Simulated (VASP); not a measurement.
# NbRh (P4/mmm) in VASP: further runs

One crystal, NbRh, is run at these levels: r2SCAN; tasks: single point.

All numbers are computed with VASP 6.6.1; they aren't measurements. Logs are shortened: lines on timing, memory, paths and dates and some standing lists are left out, and cuts for length are marked.

### Step 1. Starting point

It takes space group P4/mmm (No. 123, tetragonal). Conventional cell: a = 2.842 Å, b = 2.842 Å, c = 3.809 Å, α = 90.00°, β = 90.00°, γ = 90.00°. Nb (site symmetry 4/mmm) has 8 Rh at 2.77 Å and 4 Nb at 2.84 Å as nearest neighbours. Around Rh (site symmetry 4/mmm) lie 8 Nb at 2.77 Å and 4 Rh at 2.84 Å.

### Step 2. Single point, r2SCAN

POSCAR reads:

```
NbRh
1.0
    2.8420000000      0.0000000000      0.0000000000
    0.0000000000      2.8420000000      0.0000000000
    0.0000000000      0.0000000000      3.8090000000
Nb Rh
1 1
Direct
    0.0000000000      0.0000000000      0.0000000000
    0.5000000000      0.5000000000      0.5000000000
```

INCAR.step1 reads:

```
ALGO = Normal ; EDIFF = 1E-4
ENCUT = 520 ; GGA = PE
ISMEAR = 0 ; LASPH = True
LCHARG = False ; LREAL = False
LWAVE = True ; NBANDS = 21
NELM = 100 ; PREC = Accurate
SIGMA = 0.15
```

INCAR.step2 reads:

```
ALGO = Normal ; EDIFF = 1E-7
ENCUT = 520 ; ISIF = 2
ISMEAR = 0 ; ISTART = 1
LASPH = True ; LCHARG = True
LELF = True ; LMIXTAU = True
LREAL = False ; LVHAR = True
LWAVE = False ; METAGGA = R2SCAN
NBANDS = 21 ; NELM = 100
PREC = Accurate ; SIGMA = 0.15
```

KPOINTS reads:

```
k-points
0
Gamma
  16 16 12
```

Potentials or basis: VASP PAW PBE potentials, release 64 (Nb_sv, Rh_pv).

On the command line:

```
$ cat potpaw_PBE.64/Nb_sv/POTCAR potpaw_PBE.64/Rh_pv/POTCAR > POTCAR
$ cp INCAR.step1 INCAR
$ mpirun -np 1 vasp_std > vasp.out
$ cp INCAR.step2 INCAR
$ mpirun -np 1 vasp_std > vasp.out
```

OUTCAR:

```text
EDIFF = 1E-7
   ENCUT = 520
   ISIF = 2
   ISMEAR = 0
   ISTART = 1
   LASPH = True
   LREAL = False
   METAGGA = R2SCAN
   NELM = 100
   PREC = Accurate

 ion  position               nearest neighbor table
   1  0.000  0.000  0.000-   2 2.77   2 2.77   2 2.77   2 2.77   2 2.77   2 2.77   2 2.77   2 2.77

   2  0.500  0.500  0.500-   1 2.77   1 2.77   1 2.77   1 2.77   1 2.77   1 2.77   1 2.77   1 2.77

  LATTYP: Found a simple tetragonal cell.
 ALAT       =     2.8420000000
 C/A-ratio  =     1.3402533427

  Lattice vectors:

 A1 = (   2.8420000000,   0.0000000000,   0.0000000000)
 A2 = (   0.0000000000,   2.8420000000,   0.0000000000)
 A3 = (   0.0000000000,   0.0000000000,   3.8090000000)

Analysis of symmetry for initial positions (statically):
=====================================================================
 Subroutine PRICEL returns:
 Original cell was already a primitive cell.

 Routine SETGRP: Setting up the symmetry group for a
 simple tetragonal supercell.

 Subroutine GETGRP returns: Found 16 space group operations
 (whereof 16 operations were pure point group operations)
 out of a pool of 16 trial point group operations.

The static configuration has the point symmetry D_4h.

Analysis of symmetry for dynamics (positions and initial velocities):
=====================================================================
 Subroutine PRICEL returns:
 Original cell was already a primitive cell.

 Routine SETGRP: Setting up the symmetry group for a
 simple tetragonal supercell.

 Subroutine GETGRP returns: Found 16 space group operations
 (whereof 16 operations were pure point group operations)
 out of a pool of 16 trial point group operations.

The dynamic configuration has the point symmetry D_4h.

 Subroutine INISYM returns: Found 16 space group operations
 (whereof 16 operations are pure point group operations),
 and found     1 'primitive' translations

----------------------------------------------------------------------------------------

                                     Primitive cell

  volume of cell :      30.7652

  direct lattice vectors                    reciprocal lattice vectors
     2.842000000  0.000000000  0.000000000     0.351864884  0.000000000  0.000000000
     0.000000000  2.842000000  0.000000000     0.000000000  0.351864884  0.000000000
     0.000000000  0.000000000  3.809000000     0.000000000  0.000000000  0.262536099

  length of vectors
     2.842000000  2.842000000  3.809000000     0.351864884  0.351864884  0.262536099

  position of ions in fractional coordinates (direct lattice)
     0.000000000  0.000000000  0.000000000
     0.500000000  0.500000000  0.500000000

  ion indices of the primitive-cell ions
   primitive index   ion index
                 1           1
                 2           2

----------------------------------------------------------------------------------------

 KPOINTS: k-points

Automatic generation of k-mesh.
 Grid dimensions read from file:
 generate k-points for:   16   16   12

 Generating k-lattice:

  Cartesian coordinates                     Fractional coordinates (reciprocal lattice)
     0.021991555  0.000000000  0.000000000     0.062500000  0.000000000  0.000000000
     0.000000000  0.021991555  0.000000000     0.000000000  0.062500000  0.000000000
     0.000000000  0.000000000  0.021878008     0.000000000  0.000000000  0.083333333

  Length of vectors
     0.021991555  0.021991555  0.021878008

  Shift w.r.t. Gamma in fractional coordinates (k-lattice)
     0.000000000  0.000000000  0.000000000

 Subroutine IBZKPT returns following result:
 ===========================================

 Found    315 irreducible k-points:

 Following reciprocal coordinates:
            Coordinates               Weight
  0.000000  0.000000  0.000000      1.000000
  0.062500  0.000000  0.000000      4.000000
  0.125000  0.000000  0.000000      4.000000
  0.187500  0.000000  0.000000      4.000000
  0.250000  0.000000  0.000000      4.000000
  0.312500  0.000000  0.000000      4.000000
[... 16 lines left out ...]
  0.437500  0.125000  0.000000      8.000000
  0.500000  0.125000  0.000000      4.000000
 [... further k-points ...]
   k-points           NKPTS =    315   k-points in BZ     NKDIM =    315   number of bands    NBANDS=     21
   number of dos      NEDOS =    301   number of ions     NIONS =      2
   total plane-waves  NPLWV =  16128
   dimension x,y,z NGX =    24 NGY =   24 NGZ =   28
   dimension x,y,z NGXF=    48 NGYF=   48 NGZF=   56
   ions per type =               1   1
   NGX,Y,Z   is equivalent  to a cutoff of  14.04, 14.04, 12.22 a.u.
   NGXF,Y,Z  is equivalent  to a cutoff of  28.08, 28.08, 24.44 a.u.
 SYSTEM =  unknown system
   PREC   = accura    normal or accurate (medium, high low for compatibility)
   ISTART =      1    job   : 0-new  1-cont  2-samecut
   ICHARG =      0    charge: 1-file 2-atom 10-const
   ISPIN  =      1    spin polarized calculation?
   LNONCOLLINEAR =      F non collinear calculations
   LSORBIT =      F    spin-orbit coupling
   LASPH  =      T    aspherical Exc in radial PAW
   ENCUT  =  520.0 eV  38.22 Ry    6.18 a.u.   5.28  5.28  7.08*2*pi/ulx,y,z
   NELM   =    100;   NELMIN=  2; NELMDL=  0     # of ELM steps
   EDIFF  = 0.1E-06   stopping-criterion for ELM
   LREAL  =      F    real-space projection
   EDIFFG = 0.1E-05   stopping-criterion for IOM
   NSW    =      0    number of steps for IOM
   IBRION =     -1    ionic relax: 0-MD 1-quasi-New 2-CG
   NFREE  =      0    steps in history (QN), initial steepest desc. (CG)
   ISIF   =      2    stress and relaxation
   ISYM   =      2    0-nonsym 1-usesym 2-fastsym
   POTIM  = 0.5000    time-step for ionic-motion
   TEBEG  =    0.0;   TEEND  =   0.0 temperature during run
   PSTRESS=    0.0 pullay stress
   NELECT =      28.0000    total number of electrons
   NUPDOWN=      -1.0000    fix difference up-down
   EMIN   =  10.00;   EMAX   =-10.00  energy-range for DOS
   EFERMI =   0.00;   METHOD = LEGACY
   ISMEAR =     0;   SIGMA  =   0.15  broadening in eV -4-tet -1-fermi 0-gaus
   EFERMI_NEDOS =   21; number of points for ismear=-14 and -15
   IALGO  =     38    algorithm
   IMIX   =      4    mixing-type and parameters
     AMIX     =   0.40;   BMIX     =  1.00
     AMIX_MAG =   1.60;   BMIX_MAG =  1.00
  volume/ion in A,a.u.               =      15.38       103.81
  Fermi-wavevector in a.u.,A,eV,Ry     =   1.586504  2.998058 34.245789  2.516995
  Thomas-Fermi vector in A             =   2.685805
   LORBIT       =      0    0 simple, 1 ext, 2 COOP (PROOUT), +10 PAW based schemes
   METAGGA = R2SCAN    functional components
   LHFCALC =     F    Hartree Fock is set to
   AEXX    =    0.0000 exact exchange contribution
   IVDW    =     0    specifies the selected vdW correction
   LEPSILON=     F    determine dielectric tensor
   LRPA    =     F    only Hartree local field effects (RPA)
 non-spin polarized calculation
 Gauss-broadening in eV      SIGMA  =   0.15
  energy-cutoff  :      520.00
  volume of cell :       30.77
 maximum number of plane-waves:       842
 NGX is ok and might be reduce to    24
   NGX = 11   NGY = 11   NGZ = 15

 number of electron      27.9999998 magnetization

 Free energy of the ion-electron system (eV)
  ---------------------------------------------------
  ext. energy  EPLUGINS =         0.00000000
  ---------------------------------------------------
  free energy    TOTEN  =       -49.89191166 eV

  energy without entropy =      -49.87274207  energy(sigma->0) =      -49.88232686

 E-fermi :  12.0821     XC(G=0): -14.5417

 val. band max:       12.0809473192   @ k =   0.4375   0.1875   0.1667
 cond. band min:      12.0863168877   @ k =   0.3125   0.3125   0.2500
 fundamental gap:      0.0053695685
 Fermi energy:        12.0820963109

 k-point     1 :       0.0000    0.0000    0.0000
  band No.  band energies     occupation
      1     -44.6757      2.00000
      2     -35.8806      2.00000
      3     -35.6565      2.00000
      4     -35.6565      2.00000
      5     -20.0259      2.00000
      6     -19.4641      2.00000
[... 13 lines left out ...]
     20      24.7216      0.00000
     21      24.7216      0.00000

 k-point     2 :       0.0625    0.0000    0.0000
  band No.  band energies     occupation
      1     -44.6712      2.00000
      2     -35.8794      2.00000
      3     -35.6658      2.00000
      4     -35.6557      2.00000
      5     -20.0229      2.00000
      6     -19.5074      2.00000
[... 13 lines left out ...]
     20      24.3084      0.00000
     21      25.0128      0.00000

 k-point     3 :       0.1250    0.0000    0.0000
  band No.  band energies     occupation
      1     -44.6584      2.00000
      2     -35.8758      2.00000
      3     -35.6920      2.00000
      4     -35.6532      2.00000
      5     -20.0141      2.00000
      6     -19.6296      2.00000
[... 13 lines left out ...]
     20      23.3140      0.00000
     21      25.8071      0.00000

 k-point     4 :       0.1875    0.0000    0.0000
  band No.  band energies     occupation
      1     -44.6390      2.00000
      2     -35.8705      2.00000
      3     -35.7311      2.00000
      4     -35.6496      2.00000
      5     -20.0010      2.00000
      6     -19.8091      2.00000
[... 13 lines left out ...]
     20      22.1100      0.00000
     21      26.9352      0.00000

 k-point     5 :       0.2500    0.0000    0.0000
  band No.  band energies     occupation
      1     -44.6161      2.00000
      2     -35.8643      2.00000
      3     -35.7769      2.00000
      4     -35.6453      2.00000
      5     -20.0158      2.00000
      6     -19.9855      2.00000
[... 13 lines left out ...]
     20      22.1569      0.00000
     21      26.3666      0.00000
[... 382 lines left out ...]
     20      23.8795      0.00000
     21      25.7966      0.00000

 k-point    22 :       0.3750    0.1250    0.0000
  band No.  band energies     occupation
      1     -44.5557      2.00000
      2     -35.8582      2.00000
      3     -35.8487      2.00000
      4     -35.6735      2.00000
      5     -20.3611      2.00000
      6     -19.9386      2.00000
[... 13 lines left out ...]
     20      25.2341      0.00000
     21      25.4666      0.00000

 k-point    23 :       0.4375    0.1250    0.0000
  band No.  band energies     occupation
      1     -44.5425      2.00000
      2     -35.8838      2.00000
      3     -35.8453      2.00000
      4     -35.6712      2.00000
      5     -20.4698      2.00000
      6     -19.9289      2.00000
[... 13 lines left out ...]
     20      25.1836      0.00000
     21      26.6009      0.00000

 k-point    24 :       0.5000    0.1250    0.0000
  band No.  band energies     occupation
      1     -44.5378      2.00000
      2     -35.8928      2.00000
      3     -35.8441      2.00000
      4     -35.6703      2.00000
      5     -20.5076      2.00000
      6     -19.9255      2.00000
[... 13 lines left out ...]
     20      25.0714      0.00000
     21      27.7037      0.00000

 [... further k-points ...]

------------------------ aborting loop because EDIFF is reached ----------------------------------------

  FORCE on cell =-STRESS in cart. coord.  units (eV):
  Direction    XX          YY          ZZ          XY          YZ          ZX
  --------------------------------------------------------------------------------------
  -------------------------------------------------------------------------------------
  Total        0.7212519      0.7212519      1.0133539      0.0000000      0.0000000      0.0000000
  in kB       37.5611136     37.5611136     52.7730981      0.0000000      0.0000000      0.0000000
  external PRESSURE =      42.6317751 kB  Pullay stress =       0.0000000 kB

 VOLUME and BASIS-vectors are now :
 -----------------------------------------------------------------------------
  energy-cutoff  :      520.00
  volume of cell :       30.77
      direct lattice vectors                 reciprocal lattice vectors
     2.842000000  0.000000000  0.000000000     0.351864884  0.000000000  0.000000000
     0.000000000  2.842000000  0.000000000     0.000000000  0.351864884  0.000000000
     0.000000000  0.000000000  3.809000000     0.000000000  0.000000000  0.262536099

 POSITION                                       TOTAL-FORCE (eV/Angst)
 -----------------------------------------------------------------------------------
      0.00000      0.00000      0.00000         0.000000      0.000000      0.000000
      1.42100      1.42100      1.90450         0.000000      0.000000      0.000000
 -----------------------------------------------------------------------------------
    total drift:                                0.000000      0.000000     -0.000000

  FREE ENERGIE OF THE ION-ELECTRON SYSTEM (eV)
  ---------------------------------------------------
  free  energy   TOTEN  =       -49.8919116555 eV

  energy  without entropy=      -49.8727420652  energy(sigma->0) =      -49.88232686
```

Run time: 6.8 min. Hardware: 1 thread of Intel Xeon Platinum 8488C (Sapphire Rapids), shared host; peak memory 0.31 GiB.

What came out:

```
Free energy            : -49.8919 eV
Pressure               : 4.3 GPa
Band gap on the k mesh : none (metal or under the smearing width)
```

Levels at points of the mesh, in eV from the Fermi level:
| k point | band 12 | band 13 | band 14 | band 15 | band 16 | band 17 |
| --- | --- | --- | --- | --- | --- | --- |
| (0.00, 0.00, 0.00) | -2.42 | -1.01 | -0.81 | 1.29 | 4.31 | 4.31 |
| (0.50, 0.00, 0.00) | -1.99 | -1.68 | -1.49 | -1.44 | 1.41 | 2.70 |
| (0.50, 0.50, 0.00) | 0.60 | 1.48 | 3.46 | 3.46 | 3.80 | 3.80 |
| (0.00, 0.00, 0.50) | -1.68 | -1.68 | -1.60 | -0.65 | 1.50 | 2.03 |
| (0.50, 0.00, 0.50) | -2.53 | -0.42 | 1.05 | 1.09 | 1.56 | 3.39 |
| (0.50, 0.50, 0.50) | -2.04 | -2.04 | -1.40 | 0.60 | 2.99 | 6.17 |

Caveat: the PAW data sets were made with another functional, which shifts forces and pressure a little.

### Step 3. Single point, r2SCAN

POSCAR is that of step 2.

INCAR.step1 reads:

```
PREC     = Accurate       # precision mode
ENCUT    = 520            # plane-wave cutoff, eV
ISMEAR   = 0              # smearing method
SIGMA    = 0.15           # smearing width, eV
LREAL    = False          # projectors in reciprocal space
LASPH    = True           # aspherical terms in the spheres
NELM     = 60             # most SCF steps
NBANDS   = 21             # bands
GGA      = PE             # functional
ALGO     = Normal         # electronic algorithm
EDIFF    = 1E-4           # SCF threshold, eV
LWAVE    = True           # write WAVECAR
LCHARG   = False          # write CHGCAR
```

INCAR.step2 reads:

```
PREC     = Accurate       # precision mode
ENCUT    = 520            # plane-wave cutoff, eV
EDIFF    = 1E-6           # SCF threshold, eV
ISMEAR   = 0              # smearing method
SIGMA    = 0.15           # smearing width, eV
LREAL    = False          # projectors in reciprocal space
LASPH    = True           # aspherical terms in the spheres
NELM     = 60             # most SCF steps
ALGO     = Normal         # electronic algorithm
ISIF     = 2              # what is computed and relaxed
LWAVE    = False          # write WAVECAR
LCHARG   = False          # write CHGCAR
METAGGA  = R2SCAN         # meta-GGA
LMIXTAU  = True         
NBANDS   = 21             # bands
ISTART   = 1
```

KPOINTS reads:

```
Automatic mesh
0
Gamma
  18 18 14
```

Potentials or basis: VASP PAW PBE potentials, release 64 (Nb_sv, Rh_pv).

On the command line:

```
$ cat potpaw_PBE.64/Nb_sv/POTCAR potpaw_PBE.64/Rh_pv/POTCAR > POTCAR
$ cp INCAR.step1 INCAR
$ mpirun -np 1 vasp_std > vasp.out
$ cp INCAR.step2 INCAR
$ mpirun -np 1 vasp_std > vasp.out
```

Run time: 8.6 min. Hardware: 1 thread of Intel Xeon Platinum 8488C (Sapphire Rapids), shared host; peak memory 0.37 GiB.

It converged, with:

```
Free energy            : -49.8937 eV
Pressure               : 4.2 GPa
Band gap on the k mesh : none (metal or under the smearing width)
```

Stress tensor (GPa, compression positive):
```
3.46 0.00 0.00
0.00 3.46 0.00
0.00 0.00 5.68
```

Levels at points of the mesh, in eV from the Fermi level:
| k point | band 10 | band 11 | band 12 | band 13 | band 14 | band 15 | band 16 | band 17 | band 18 | band 19 |
| --- | --- | --- | --- | --- | --- | --- | --- | --- | --- | --- |
| (0.00, 0.00, 0.00) | -5.30 | -2.43 | -2.43 | -1.02 | -0.82 | 1.28 | 4.30 | 4.30 | 4.62 | 4.65 |
| (0.50, 0.00, 0.00) | -3.34 | -3.14 | -2.00 | -1.69 | -1.49 | -1.45 | 1.40 | 2.69 | 2.94 | 7.44 |
| (0.50, 0.50, 0.00) | -5.21 | -5.21 | 0.58 | 1.47 | 3.45 | 3.45 | 3.79 | 3.79 | 4.03 | 6.15 |
| (0.00, 0.00, 0.50) | -4.29 | -2.67 | -1.69 | -1.69 | -1.61 | -0.66 | 1.49 | 2.02 | 2.02 | 4.29 |
| (0.50, 0.00, 0.50) | -2.73 | -2.54 | -2.54 | -0.43 | 1.03 | 1.07 | 1.55 | 3.38 | 4.28 | 4.45 |
| (0.50, 0.50, 0.50) | -3.43 | -3.43 | -2.05 | -2.05 | -1.40 | 0.59 | 2.98 | 6.16 | 9.13 | 10.80 |

Caveat: the PAW data sets were made with another functional, which shifts forces and pressure a little.
